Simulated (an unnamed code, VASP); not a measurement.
## Cross-check of CaSi2 between VASP and the unnamed code

One calculation is typed for both programs; each brings its own data sets and cutoff. How far apart do they land? The cell is taken from a series of runs on this material, whose earlier steps may have relaxed or scaled it; both programs get it as it stands.

Calculated with the unnamed code; plane waves, with VASP 6.6.1 beside it; single point at PBEsol.

### Step 1. The starting structure

It takes space group R-3m (No. 166, trigonal). Conventional cell: a = 3.838 Å, b = 3.838 Å, c = 15.836 Å, α = 90.00°, β = 90.00°, γ = 120.00°. Nearest to Ca lie 8 Si at 3.10 to 3.12 Å. Nearest to Si lie 3 Si at 2.41 Å and 4 Ca at 3.10 to 3.12 Å. Farther neighbours are not listed.

### Step 2. VASP: single point, PBEsol

A single point gives forces, pressure and levels at one fixed geometry, so differences don't come from the geometry; what else differs is listed under the comparison.

Lines of VASP's logs that name or quote its potential files are left out.

INCAR

```
SYSTEM = CaSi2
PREC = Accurate
ENCUT = 400
EDIFF = 1E-06
NELM = 100
ISMEAR = -1
SIGMA = 0.05
LREAL = .FALSE.
ALGO = Normal
GGA = PS
NBANDS = 15
LORBIT = 11
LWAVE = .FALSE.
LCHARG = .FALSE.
KPAR = 4
ISIF = 2
```

POSCAR

```
CaSi2
1.0
    1.9191307342      1.1080106460      5.2785132902
   -1.9191307342      1.1080106460      5.2785132902
    0.0000000000     -2.2160212920      5.2785132902
Ca Si
1 2
Direct
    0.0000000000      0.0000000000      0.0000000000
    0.1968395500      0.1968395500      0.1968395500
    0.8031604500      0.8031604500      0.8031604500
```

KPOINTS

```
Automatic mesh
0
Gamma
8 8 8
0 0 0
```

Potentials, in the order of the species: Ca_sv and Si (PBE family, release 64).

Command:

```
> mpirun -np 4 vasp_std
```

Numbers of over 12 decimals in the logs are rounded to 6 here.

Output:

```text
[banner, memory and clock lines left out]
running    4 mpi-ranks, on    1 nodes
 distrk:  each k-point on    1 cores,    4 groups
 distr:  one band on    1 cores,    1 groups

 POSCAR found type information on POSCAR CaSi
 POSCAR found :  2 types and       3 ions
|                                                                             |
|               ----> ADVICE to this user running VASP <----                  |
|                                                                             |
|     You enforced a specific xc type in the INCAR file but a different       |
|     [... a line on the potential file left out ...]
|     I HOPE YOU KNOW WHAT YOU ARE DOING!                                     |
|                                                                             |

 LDA part: xc-table for (Slater+PW92), standard interpolation
 POSCAR, INCAR and KPOINTS ok, starting setup
 FFT: planning ... GRIDC
 FFT: planning ... GRID_SOFT
 FFT: planning ... GRID
 WAVECAR not read
 entering main loop
       N       E                     dE             d eps       ncg     rms          rms(c)
DAV:   1     0.782743623511E+02    0.78274E+02   -0.70372E+03  1950   0.880E+02
DAV:   2    -0.122135042191E+02   -0.90488E+02   -0.88086E+02  2398   0.221E+02
DAV:   3    -0.150098372328E+02   -0.27963E+01   -0.27811E+01  3328   0.356E+01
DAV:   4    -0.150940981600E+02   -0.84261E-01   -0.84230E-01  2554   0.529E+00
DAV:   5    -0.150961868864E+02   -0.20887E-02   -0.20886E-02  3155   0.710E-01    0.555E+00
DAV:   6    -0.149278127970E+02    0.16837E+00   -0.12697E-01  2608   0.193E+00    0.326E+00
DAV:   7    -0.148646530690E+02    0.63160E-01   -0.14430E-01  2610   0.235E+00    0.299E-01
DAV:   8    -0.148642440451E+02    0.40902E-03   -0.21680E-02  2637   0.704E-01    0.154E-01
DAV:   9    -0.148643571822E+02   -0.11314E-03   -0.12604E-03  2604   0.205E-01    0.878E-02
DAV:  10    -0.148644003887E+02   -0.43206E-04   -0.26717E-04  2675   0.818E-02    0.177E-02
DAV:  11    -0.148643957989E+02    0.45898E-05   -0.22048E-05  2776   0.355E-02    0.160E-02
DAV:  12    -0.148643961389E+02   -0.34001E-06   -0.11602E-06  1648   0.679E-03
   1 F= -.14864396E+02 E0= -.14860755E+02  d E =-.728327E-02
```

From OUTCAR (step 2):

```text
ion  position               nearest neighbor table
   1  0.000  0.000  0.000-   3 3.10   2 3.10   3 3.10   3 3.10   2 3.10   2 3.10   3 3.12   2 3.12

  LATTYP: Found a trigonal (rhomboedric) cell.
 ALAT       =     5.7248102957
 COS(alpha) =     0.7752410902

 Subroutine GETGRP returns: Found 12 space group operations
 (whereof 12 operations were pure point group operations)

The static configuration has the point symmetry D_3d.

 Found     65 irreducible k-points:

   k-points           NKPTS =     65   k-points in BZ     NKDIM =     65   number of bands    NBANDS=     15

   dimension x,y,z NGX =    40 NGY =   40 NGZ =   40
   dimension x,y,z NGXF=    80 NGYF=   80 NGZF=   80

   ENCUT  =  400.0 eV  29.40 Ry    5.42 a.u.   9.34  9.34  9.34*2*pi/ulx,y,z

   NELECT =      18.0000    total number of electrons

 k-points in reciprocal lattice and weights: Automatic mesh
   0.00000000  0.00000000  0.00000000       0.002
   0.12500000  0.00000000  0.00000000       0.012
   0.25000000  0.00000000  0.00000000       0.012
   0.37500000 -0.00000000  0.00000000       0.012
   0.50000000  0.00000000  0.00000000       0.006
   0.12500000  0.12500000  0.00000000       0.012
   0.25000000  0.12500000  0.00000000       0.023
   0.37500000  0.12500000  0.00000000       0.023
   0.50000000  0.12500000  0.00000000       0.023
[...]
-0.37500000  0.50000000  0.37500000       0.012
   0.50000000  0.50000000  0.50000000       0.002

 average (electrostatic) potential at core
       1 -44.4271       2 -83.8620       3 -83.8620

 E-fermi :   5.1370

 k-point     1 :       0.0000    0.0000    0.0000
  band No.  band energies     occupation
    ...
      5      -6.0472      2.00000
      6       0.8991      2.00000
      7       2.7663      2.00000
      8       4.1788      2.00000
      9       4.1788      2.00000
     10       7.0814      0.00000
     11       8.0918      0.00000
     12       8.0918      0.00000
     13       8.0927      0.00000
     14       8.0927      0.00000
    ...

 k-point     2 :       0.1250    0.0000    0.0000
  band No.  band energies     occupation
    ...
      5      -5.8518      2.00000
      6       0.8605      2.00000
      7       3.0086      2.00000
      8       3.1123      2.00000
      9       3.8695      2.00000
     10       7.3001      0.00000
     11       7.6748      0.00000
     12       7.9009      0.00000
     13       8.5425      0.00000
     14       9.0865      0.00000
    ...

 k-point     3 :       0.2500    0.0000    0.0000
  band No.  band energies     occupation
    ...
      5      -5.2834      2.00000
      6       0.3282      2.00000
      7       1.9952      2.00000
      8       3.3031      2.00000
      9       3.6047      2.00000
     10       6.2830      0.00000
     11       6.9042      0.00000
     12       8.2296      0.00000
     13       8.2873      0.00000
     14       9.3914      0.00000
    ...

  Total       -0.5489664     -0.5489664     -0.6389566      0.0000000     -0.0000000      0.0000000
  in kB      -13.0600543    -13.0600543    -15.2009453      0.0000000     -0.0000000      0.0000000
  external PRESSURE =     -13.7736846 kB  Pullay stress =       0.0000000 kB

  energy-cutoff  :      400.00
  volume of cell :       67.35
      direct lattice vectors                 reciprocal lattice vectors
     1.919130734  1.108010646  5.278513290     0.260534622  0.150419734  0.063149094
    -1.919130734  1.108010646  5.278513290    -0.260534622  0.150419734  0.063149094
     0.000000000 -2.216021292  5.278513290     0.000000000 -0.300839468  0.063149094

 POSITION                                       TOTAL-FORCE (eV/Angst)
 -----------------------------------------------------------------------------------
      0.00000      0.00000      0.00000        -0.000000      0.000000      0.000000
      0.00000      0.00000      3.11706         0.000000      0.000000      0.070359
      0.00000      0.00000     12.71848         0.000000      0.000000     -0.070359
 -----------------------------------------------------------------------------------
    total drift:                               -0.000000     -0.000000     -0.000000

  FREE ENERGIE OF THE ION-ELECTRON SYSTEM (eV)
  ---------------------------------------------------
  free  energy   TOTEN  =       -14.8643961389 eV

  energy  without entropy=      -14.8571128731  energy(sigma->0) =      -14.86075451

 total charge
# of ion       s       p       d       tot
------------------------------------------
    1        2.042   5.848   0.277   8.167
    2        0.766   0.895   0.000   1.661
    3        0.766   0.895   0.000   1.661
--------------------------------------------------
tot          3.574   7.639   0.277  11.490

[... 3 further parts left out ...]
```

The PAW data sets were made with PBE, which is usual practice but a small mismatch for other functionals.

### Step 3. The unnamed code: single point, PBEsol

The unnamed code runs on its default PAW (the set named soft_2) files.

The same cell, functional, mesh and smearing now go to the unnamed code, which takes its cutoff from its data sets.

input.yaml

```yaml
crystal:
  lattice:
    - [1.9191307342, 1.108010646, 5.2785132902]
    - [-1.9191307342, 1.108010646, 5.2785132902]
    - [0.0, -2.216021292, 5.2785132902]
  atoms:
    - { symbol: Ca, position: [0.0, 0.0, 0.0] }
    - { symbol: Si, position: [0.19683955, 0.19683955, 0.19683955] }
    - { symbol: Si, position: [0.80316045, 0.80316045, 0.80316045] }
kpoints:
  mp_grid: { grid: [8, 8, 8] }
scf:
  occupations: { method: fermi_dirac, width: 0.05 }
  n_extra_bands: 4
hamiltonian:
  xc: pbesol
  pseudopotentials: { kind: paw }
output:
  forces: true
  stress: true
```

Command:

```
> dft run input.yaml --threads 2 --pin off --max-ram 6144MiB --backend cpu --events-out ev --progress --plain --runs-dir out
```

Output:

```text
basis.fft_grid_basis auto: the FFT boxes are laid along the combinations [[1, 0, -1], [0, 1, -1], [0, 0, 1]] of the cell's own vectors, 3.838, 3.838 and 5.725 Å long. The dense box has 27×27×40 points. Along the cell's own vectors, as sized, it would have 40×40×40, 2.19 times as many. Of the 12 symmetry operations that the crystal satisfies within crystal.symmetry.tolerance (time reversal apart; of a slab, those that [...]
scf.n_extra_bands = 4 over 9 filled bands (N_el = 18.0): the run solves 13 bands
Engine: dft, aarch64-unknown-linux-gnu
Pseudopotentials: kind: paw
Pseudopotential: Ca, paw, valence charge 10, recommended cutoff 420 eV (normal), Ca.paw
Pseudopotential: Si, paw, valence charge 4, recommended cutoff 420 eV (normal), Si.paw
Functional definition: PBEsol
  exchange = pbesol_x
  correlation = pbesol_c
Crystal: 3 atoms, lattice volume = 67.346 Å³
Basis set: ecut = 420 eV, 1325 PW (Γ), FFT grids on a1−a3, a2−a3, a3, exchange–correlation on 54×54×80 points (8 copies of the dense FFT grid, shifted against one another)
Bands: 13, of which v1, the nominal top of the filled ones, is band 9 counted from 1 (8 counted from 0)
Symmetry: 12 space group operations
Space group: R-3m (ITA 166), of the structure as read, at distance tolerance 4.1e-5 Å
k-points: 65 of 512
Non-local potential: Ca, projectors of the file, l = 0: 3, l = 1: 2, l = 2: 2
Non-local potential: Si, projectors of the file, l = 0: 2, l = 1: 2, l = 2: 2
PAW form: soft (Blöchl's): semilocal exchange-correlation on the pseudo side does not see the compensation charge
PAW frozen core: Ca, regenerated for the run's functional, and the local potential with it (the file was generated under x = pbe(κ = 0.804, μ = 0.219515), c = pbe(β = 0.066725))
PAW frozen core: Si, regenerated for the run's functional, and the local potential with it (the file was generated under x = pbe(κ = 0.804, μ = 0.219515), c = pbe(β = 0.066725))
PAW one-centre angular grid: Ca, 110 points (default); XC on 64 Gauss nodes
PAW one-centre angular grid: Si, 110 points (default); XC on 64 Gauss nodes
Initial density: superposition of atomic densities (neutral atoms: chi_scale 0, normalization atom), corrected by the library's trained network
Initial wavefunctions: pseudopotential atomic-orbital guess
Functional: x = pbesol(κ = 0.804, μ = 0.123457), c = pbesol(β = 0.046)
SCF iter   1: F=—  HF=-3037.960246 eV  |F-HF|=—  |Δ(HF+E_count)|=         —  Δρ=2.46e-3  dr2=3.91e-3  ethr=1.77e-3  ⟨swp⟩=7.5  Hψ=6246  notcnv=0
preconditioner: auto → Kerker (q_TF=auto, 2.190 Å⁻¹)  [metal: Δε(μ)=0.027 eV  Ē_g=6.848 eV  σ=0.050 eV  W_gap=0.13  n_scr=14 (ndim 8)  ℏωp=14.3 eV  f_vac=0.000  D(μ)=0.91/eV (n_scr^D=2)]
SCF iter   2: F=—  HF=-3037.959895 eV  |F-HF|=—  |Δ(HF+E_count)|=   3.51e-4  Δρ=1.44e-3  dr2=1.44e-3  ethr=2.17e-5  ⟨swp⟩=2.2  Hψ=1681  notcnv=0
SCF iter   3: F=—  HF=-3037.959732 eV  |F-HF|=—  |Δ(HF+E_count)|=   1.63e-4  Δρ=2.58e-4  dr2=9.36e-5  ethr=8.02e-6  ⟨swp⟩=2.0  Hψ=1403  notcnv=0
SCF iter   4: F=—  HF=-3037.959725 eV  |F-HF|=—  |Δ(HF+E_count)|=   7.05e-6  Δρ=1.03e-4  dr2=2.14e-5  ethr=5.20e-7  ⟨swp⟩=1.8  Hψ=1040  notcnv=0
SCF iter   5: F=—  HF=-3037.959723 eV  |F-HF|=—  |Δ(HF+E_count)|=   2.84e-6  Δρ=2.12e-5  dr2=7.32e-7  ethr=1.19e-7  ⟨swp⟩=2.0  Hψ=1047  notcnv=0
SCF iter   6: F=-3037.959722 eV  HF=-3037.959722 eV  |F-HF|=3.28e-8  |Δ(HF+E_count)|=   6.18e-8  Δρ=5.39e-6  dr2=5.70e-8  ethr=5.56e-10  ⟨swp⟩=4.2  Hψ=2836  notcnv=0
SCF 1 converged in 6 iterations: F = -3037.959722 eV  dr2 = 5.70e-8
  greatest PAW one-centre occupation: 0.995 electrons in one spin orbital (limit 2), on the Ca atom at site 0 (counted from 0), in its partial waves of l = 0
SCF converged after 6 iterations
Free energy (F): -3037.959722 eV
Harris-Foulkes:  -3037.959722 eV  (|F-HF|=3.28e-8)
Internal energy: -3037.952440 eV  (E = F + TS)
E sigma→0 (E₀):  -3037.956081 eV
Entropy (-TS):   -0.007283 eV (-2.428 meV/atom)
Fermi energy:    7.234767 eV
--- Per-component energies (eV) ---
  E_band       = -128.079217
  E_kinetic    = 358.131028
  E_local      = -839.947666  (includes V_loc(G=0)·N_el)
  E_nonlocal   = 116.352308
  E_hartree    = 285.471560
  E_xc         = -245.217514
  E_vxc        = -264.032035  (∫ρ·V_xc dr)
  E_paw        = -1834.427252  (= ΣΔE_a)
  E_vpaw       = -69.529434  (= ΣTr[D̂ρ^β])
  E_aug_tail   = 0.000007  (compensation charges beyond the density's cutoff)
  E_ewald      = -878.496827
  E_core_change = 0.181916  (= ΣΔE_core)
  E_smearing   = -0.007283  (= −TS)
  E_closure    = -0.000000  (closes the sum)
  Σ components = -3037.959722   (vs F -3037.959722, Δ=0.00e0)
--- Forces (eV/Å), atoms counted from 1 ---
  atom   1  Ca     0.00000000    -0.00000000    -0.00000000
  atom   2  Si    -0.00000000     0.00000000     0.07265711
  atom   3  Si     0.00000000    -0.00000000    -0.07265711
  max |Σ_I F_I| component: 1.85e-17 eV/Å
--- Stress (GPa, compression-positive) ---
       -1.403023      -0.000000      -0.000000
       -0.000000      -1.403023       0.000000
       -0.000000       0.000000      -1.669121
  P = ⅓ Tr σ = -1.4917 GPa (-14.917 kbar)
```

Elapsed: 1.6 s, on 2 threads of Arm Neoverse V1, shared host; peak memory 0.34 GiB.

The run ends at a pressure of -1.49 GPa, with forces up to 0.073 eV/Å.

### Step 4. Differences

Known differences besides the PAW data sets themselves: the cutoff is 420 eV in the unnamed code and 400 eV in VASP; the unnamed code makes its cores anew for this functional, VASP keeps those of its PBE data sets; VASP leaves aspherical gradient terms in its spheres out (LASPH is not set), the unnamed code keeps them. Total energies have different zeros and are not compared.

The two programs side by side:

```tsv
quantity	unnamed code	VASP	difference
pressure (GPa)	-1.49	-1.38	-0.11
```

Forces (eV/Å; atoms numbered as in POSCAR):

```tsv
atom	unnamed code x, y, z	VASP x, y, z
Ca1	0.000, 0.000, 0.000	0.000, 0.000, 0.000
Si2	0.000, 0.000, 0.073	0.000, 0.000, 0.070
Si3	0.000, 0.000, -0.073	0.000, 0.000, -0.070
```

The forces differ by 1.1 meV/Å r.m.s., which is 3.3 % of the r.m.s. force of 0.03 eV/Å (both taken over all components).

### Step 5. Outcome

| Property | Result |
| --- | --- |
| r.m.s. force difference (single point, PBEsol) | 1.1 meV/Å |

**Reading.** The r.m.s. force difference is 1.1 meV/Å (single point, PBEsol), within the 12 meV/Å picked in this series as the mark of a large difference. How closely two codes agree says nothing of how well the functional describes the real material.

[Lines on the potential files, build, host, timing and source positions are cut from VASP's logs without a mark.]

[Logs are printed without paths, hosts, clocks, repeated set-up lines and the standing remarks that a program may print on its own settings, such as how far it seeks lower states.]

[Hosts, paths, dates, database ids (printed as entryN), source tags and the programs' standing remarks are cut or masked in the printed files.]
